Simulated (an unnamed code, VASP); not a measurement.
# Cross-check of SnO2 (Cassiterite) between VASP and the unnamed code

One calculation is typed for both programs; each brings its own data sets. How far apart do they land? The cell is taken from a series of runs on this material, whose earlier steps may have relaxed, scaled, displaced or heated it; both programs get it as it stands.

Calculated with the unnamed code; plane waves, with VASP 6.6.1 beside it; PBE.

## (1) The starting structure

The structure is tetragonal, space group P4_2/mnm (No. 136). Conventional cell: a = 4.738 Å, b = 4.738 Å, c = 3.187 Å, α = 90.00°, β = 90.00°, γ = 90.00°. Sn has 6 O at 2.05 to 2.06 Å nearest. Nearest to O lie 3 Sn at 2.05 to 2.06 Å. Farther neighbours and most contacts between anions are not listed.

## (2) the unnamed code: zone-centre phonons, PBE

The unnamed code runs on its default PAW (the set named soft_2) files.

Second derivatives magnify differences that forces hide, and they need a tight electronic threshold.

input.yaml reads:

```yaml
crystal:
  lattice:
    - [4.738, 0.0, 0.0]
    - [0.0, 4.738, 0.0]
    - [0.0, 0.0, 3.1865]
  atoms:
    - { symbol: Sn, position: [0.0, 0.0, 0.0] }
    - { symbol: Sn, position: [0.5, 0.5, 0.5] }
    - { symbol: O, position: [0.3053949889, 0.3053949889, 0.0] }
    - { symbol: O, position: [0.1946050111, 0.8053949889, 0.5] }
    - { symbol: O, position: [0.6946050111, 0.6946050111, 0.0] }
    - { symbol: O, position: [0.8053949889, 0.1946050111, 0.5] }
kpoints:
  mp_grid: { grid: [6, 6, 8] }
hamiltonian:
  xc: pbe
scf:
  occupations: { method: fixed }
output:
  eigenvalues: true
phonons:
  method: dfpt
  dielectric: true
  rigid_motions: translations
```

Started as:

```console
dft run input.yaml --threads 4 --pin off --max-ram 15360MiB --backend cpu --events-out ev --progress --plain --runs-dir out
```

Numbers of over 12 decimals in the logs are rounded to 6 here.

Output:

```text
Engine: dft, aarch64-unknown-linux-gnu
Pseudopotentials: kind: paw
Pseudopotential: Sn, paw, valence charge 14, recommended cutoff 420 eV (normal), Sn.paw
Pseudopotential: O, paw, valence charge 6, recommended cutoff 420 eV (normal), O.paw
Functional definition: PBE
  parameter kappa = 0.804
  parameter beta = 0.066725
  exchange = pbe_x(kappa = kappa, mu = beta*pi^2/3)
  correlation = pbe_c(beta = beta)
Crystal: 6 atoms, lattice volume = 71.533 Å³
Basis set: ecut = 420 eV, 1411 PW (Γ), exchange–correlation on 64×64×48 points (8 copies of the dense FFT grid, shifted against one another)
Bands: 32, of which v1, the nominal top of the filled ones, is band 26 counted from 1 (25 counted from 0)
Symmetry: 16 space group operations
k-points: 148 of 288 (irreducible under 1 space group operation, time reversal used)
Non-local potential: Sn, projectors of the file, l = 0: 2, l = 1: 2, l = 2: 2, l = 3: 2
Non-local potential: O, projectors of the file, l = 0: 2, l = 1: 2, l = 2: 1
PAW form: soft (Blöchl's): semilocal exchange-correlation on the pseudo side does not see the compensation charge
PAW one-centre angular grid: Sn, 590 points (default); XC on 64 Gauss nodes
PAW one-centre angular grid: O, 110 points (default); XC on 64 Gauss nodes
Initial density: superposition of atomic densities (neutral atoms: chi_scale 0, normalization atom), corrected by the library's trained network
Initial wavefunctions: pseudopotential atomic-orbital guess
Functional: x = pbe(κ = 0.804, μ = 0.219515), c = pbe(β = 0.066725)
SCF iter   1: F=—  HF=-14317.843219 eV  |F-HF|=—  |Δ(HF+E_count)|=         —  Δρ=1.10e-3  dr2=3.01e-4  ethr=1.77e-3  ⟨swp⟩=4.5  Hψ=17797  notcnv=0  defer=590
preconditioner: auto → Resta (q_TF=auto, 2.587 Å⁻¹)  ε∞=3.6  [insulator: Δε(μ)=1.245 eV  Ē_g=19.759 eV  n_scr=18 (ndim 8)  ℏωp=31.7 eV  f_vac=0.026  ε∞_Penn≈3.6]
SCF iter   2: F=—  HF=-14317.845457 eV  |F-HF|=—  |Δ(HF+E_count)|=   2.24e-3  Δρ=5.85e-4  dr2=7.78e-5  ethr=5.78e-7  ⟨swp⟩=2.9  Hψ=10784  notcnv=0  defer=592
SCF iter   3: F=—  HF=-14317.845754 eV  |F-HF|=—  |Δ(HF+E_count)|=   2.96e-4  Δρ=2.07e-4  dr2=1.93e-5  ethr=1.50e-7  ⟨swp⟩=2.4  Hψ=7173  notcnv=0  defer=590
SCF iter   4: F=—  HF=-14317.845776 eV  |F-HF|=—  |Δ(HF+E_count)|=   2.18e-5  Δρ=4.28e-5  dr2=7.35e-7  ethr=3.72e-8  ⟨swp⟩=2.0  Hψ=6252  notcnv=0  defer=307
SCF iter   5: F=—  HF=-14317.845777 eV  |F-HF|=—  |Δ(HF+E_count)|=   1.58e-6  Δρ=1.43e-5  dr2=7.73e-8  ethr=1.41e-9  ⟨swp⟩=2.0  Hψ=7663  notcnv=0  defer=264
SCF iter   6: F=—  HF=-14317.845777 eV  |F-HF|=—  |Δ(HF+E_count)|=   2.18e-7  Δρ=3.09e-6  dr2=3.71e-9  ethr=1.49e-10  ⟨swp⟩=2.0  Hψ=6842  notcnv=0  defer=264
SCF iter   7: F=—  HF=-14317.845777 eV  |F-HF|=—  |Δ(HF+E_count)|=   6.41e-9  Δρ=1.01e-6  dr2=4.28e-10  ethr=7.14e-12  ⟨swp⟩=2.7  Hψ=7912  notcnv=0  defer=264
SCF iter   8: F=-14317.845777 eV  HF=-14317.845777 eV  |F-HF|=1.09e-11  |Δ(HF+E_count)|=  2.33e-10  Δρ=2.11e-7  dr2=2.19e-11  ethr=1.00e-12  ⟨swp⟩=12.6  Hψ=30659  notcnv=0
SCF 1 converged in 8 iterations: F = -14317.845777 eV  dr2 = 2.19e-11
  greatest PAW one-centre occupation: 0.996 electrons in one spin orbital (limit 2), on the Sn atom at site 0 (counted from 0), in its partial waves of l = 2
DFPT response loops at Γ: preconditioner auto → Resta (q_TF=auto, 2.587 Å⁻¹)  ε∞=6.9 (no band partly filled); β = 1.00, the filter's whole step (`scf.mixing.beta` (0.50) is not read by the response loops at its default; to damp them type it under 1.00, their step now; it binds the ground state too); Broyden in place of MSR1
── the response to a field inside a basis, on 6×6×8 k-points: an SCF that follows is theirs, and a resumed run solves both again ──
Bands: 27, of which v1, the nominal top of the filled ones, is band 26 counted from 1 (25 counted from 0)
k-points: 24 of 288
Initial density: handed on by an earlier stage of this run
Initial wavefunctions: pseudopotential atomic-orbital guess (no wavefunctions were taken with the density)
Eigensolver: Dense (24 Hₖ)
SCF iter   1: F=—  HF=-14317.810072 eV  |F-HF|=—  |Δ(HF+E_count)|=         —  Δρ=4.42e-4  dr2=3.15e-5  ethr=1.00e-1
preconditioner: auto → Resta (q_TF=auto, 2.587 Å⁻¹)  ε∞=4.7  [insulator: Δε(μ)=1.953 eV  Ē_g=16.401 eV  n_scr=18 (ndim 8)  ℏωp=31.7 eV  f_vac=0.026  ε∞_Penn≈4.7]
SCF iter   2: F=—  HF=-14317.810080 eV  |F-HF|=—  |Δ(HF+E_count)|=   7.98e-6  Δρ=1.80e-4  dr2=6.82e-6  ethr=6.06e-8
SCF iter   3: F=—  HF=-14317.810085 eV  |F-HF|=—  |Δ(HF+E_count)|=   5.15e-6  Δρ=7.05e-5  dr2=8.71e-7  ethr=1.31e-8
SCF iter   4: F=-14317.810086 eV  HF=-14317.810086 eV  |F-HF|=7.14e-9  |Δ(HF+E_count)|=   8.54e-7  Δρ=5.46e-6  dr2=1.79e-8  ethr=1.68e-9
SCF 1 converged in 4 iterations: F = -14317.810086 eV  dr2 = 1.79e-8
DFPT response loops at Γ: preconditioner auto → Resta (q_TF=auto, 2.587 Å⁻¹)  ε∞=5.5 (no band partly filled); β = 1.00, the filter's whole step (`scf.mixing.beta` (0.50) is not read by the response loops at its default; to damp them type it under 1.00, their step now; it binds the ground state too); Broyden in place of MSR1
WARN: field response: ε∞ stands inside a basis, on 6×6×8 points; the force constants stand on the 6×6×8 k-mesh, whose period is 11.87 times the interband length at k = (0.0000, 0.0000, 0.0000), direct gap 1.245 eV, under 14: take them and everything formed from them as unconverged, and compare with a denser kpoints.mp_grid
SCF converged after 8 iterations
Free energy (F): -14317.845777 eV
Harris-Foulkes:  -14317.845777 eV  (|F-HF|=1.09e-11)
Internal energy: -14317.845777 eV  (E = F + TS)
E sigma→0 (E₀):  -14317.845777 eV
Fermi energy:    9.533095 eV
--- Per-component energies (eV) ---
  E_band       = -114.613325
  E_kinetic    = 1085.087042
  E_local      = -2855.568805  (includes V_loc(G=0)·N_el)
  E_nonlocal   = 134.875671
  E_hartree    = 1488.456176
  E_xc         = -1054.904358
  E_vxc        = -563.997979  (∫ρ·V_xc dr)
  E_paw        = -8930.413501  (= ΣΔE_a)
  E_vpaw       = -891.931732  (= ΣTr[D̂ρ^β])
  E_aug_tail   = 0.010016  (compensation charges beyond the density's cutoff)
  E_ewald      = -4185.388018
  E_smearing   = -0.000000  (= −TS)
  E_closure    = 0.000000  (closes the sum)
  Σ components = -14317.845777   (vs F -14317.845777, Δ=0.00e0)
--- Band table (eV; the first three rows and the last of 148) ---
  k-point 0: bands = [... 22 lower, 8.2987, 8.7515, 8.7515, 9.5331, 10.7779, 15.7568, 15.8776, 15.8776, ... 2 higher]
  k-point 1: bands = [... 22 lower, 7.7284, 8.7834, 8.7834, 9.4017, 11.7368, 16.0647, 16.5290, 16.5290, ... 2 higher]
  k-point 2: bands = [... 22 lower, 7.0375, 8.6829, 8.6829, 9.0299, 13.3366, 16.5071, 17.9661, 17.9661, ... 2 higher]
  k-point 147: bands = [... 22 lower, 8.5819, 8.5819, 8.6959, 8.6959, 14.3689, 14.3689, 18.4820, 18.4820, ... 2 higher]
--- Phonons (Γ-DFPT): 4 representative perturbations + reference, on 148 of 288 k-points (Σ response iterations 12) ---
  k mesh reduced under 1 symmetry operation, with k and −k counted as one. Each operation leaves every solved perturbation unchanged. A smaller set is not considered because the run solves the response to a homogeneous field
  ASR residual: 9.001e-5 → 0.000e0 eV/Å²; symmetrization residual: 3.102e-6 eV/Å²
  ASR residual per site (eV/Å²): 8.86e-5 8.86e-5 9.00e-5 9.00e-5 9.00e-5 9.00e-5
  Γ frequencies (cm⁻¹): 0.00 0.00 0.00 60.59 143.34 215.49 215.49 283.75 283.75 352.07 469.50 474.92 474.92 570.01 615.82 615.82 638.55 770.67
  ε∞ (high-frequency dielectric tensor):
        4.355434     0.000000     0.000000
        0.000000     4.355434     0.000000
        0.000000     0.000000     4.684564
  ε⁰ (static dielectric tensor: ions relaxed, cell fixed):
       13.326963     0.000000     0.000000
        0.000000    13.326963    -0.000000
        0.000000    -0.000000     9.760681
  ε⁰ − ε∞ (ionic part):
        8.971530     0.000000    -0.000000
        0.000000     8.971530    -0.000000
       -0.000000    -0.000000     5.076118
  softest optical mode at Γ: 60.59 cm⁻¹; the repairs (sum rule, projections) moved no ω² at Γ by more than (1.60 cm⁻¹)²
  Born effective charges Z* (e; rows j = field, columns β = displacement):
    site 0:
         4.13891    0.46537    0.00000
         0.46537    4.13891    0.00000
         0.00000    0.00000    4.52752
    site 1:
         4.13891   -0.46537    0.00000
        -0.46537    4.13891    0.00000
         0.00000    0.00000    4.52752
    site 2:
        -2.06945   -0.73982   -0.00000
        -0.73982   -2.06945   -0.00000
        -0.00000   -0.00000   -2.26376
    site 3:
        -2.06945    0.73982   -0.00000
         0.73982   -2.06945    0.00000
         0.00000   -0.00000   -2.26376
    site 4:
        -2.06945   -0.73982   -0.00000
        -0.73982   -2.06945   -0.00000
        -0.00000   -0.00000   -2.26376
    site 5:
[...]
Z* charge neutrality: 9.609e-3 e pre-enforcement
  solved inside a basis spanned on kpoints, on 6×6×8 k-points, its susceptibility summed on 10×10×14: ε∞ is read to err by 1.6e-2, Z* by 3.5e-2 e (field_mesh: kpoints solves on kpoints); Z* is corrected for what the basis lacks
  optical modes at Γ without the LO–TO term, one row a degenerate level:
      ω (cm⁻¹)  modes    IR ((D/Å)²/amu)
[...]
optical modes at Γ + LO–TO along q̂ = [1.0000, 0.0000, 0.0000]:
      ω (cm⁻¹)  modes    IR ((D/Å)²/amu)
[...]
optical modes at Γ + LO–TO along q̂ = [0.0000, 1.0000, 0.0000]:
      ω (cm⁻¹)  modes    IR ((D/Å)²/amu)
[...]
optical modes at Γ + LO–TO along q̂ = [0.0000, 0.0000, 1.0000]:
      ω (cm⁻¹)  modes    IR ((D/Å)²/amu)
[...]
283.75      2             3.1655
        352.07      1             0.0000
        474.92      2             0.0000
        570.01      1             0.0000
        615.82      2            45.4896
        638.55      1             0.0000
        677.70      1            37.5266
        770.67      1             0.0000
```

Wall time 93 s (4 threads of Arm Neoverse V1, shared host); peak memory 1.6 GiB.

(Part 1 of 3 ends here.)

[Lines on the potential files, build, host, timing and source positions are cut from VASP's logs without a mark.]

[Logs are printed without paths, hosts, clocks, repeated set-up lines and the standing remarks that a program may print on its own settings, such as how far it seeks lower states.]

[Hosts, paths, dates, database ids (printed as entryN), source tags and the programs' standing remarks are cut or masked in the printed files.]

[VASP runs that did not converge can be left out without a line of their own.]
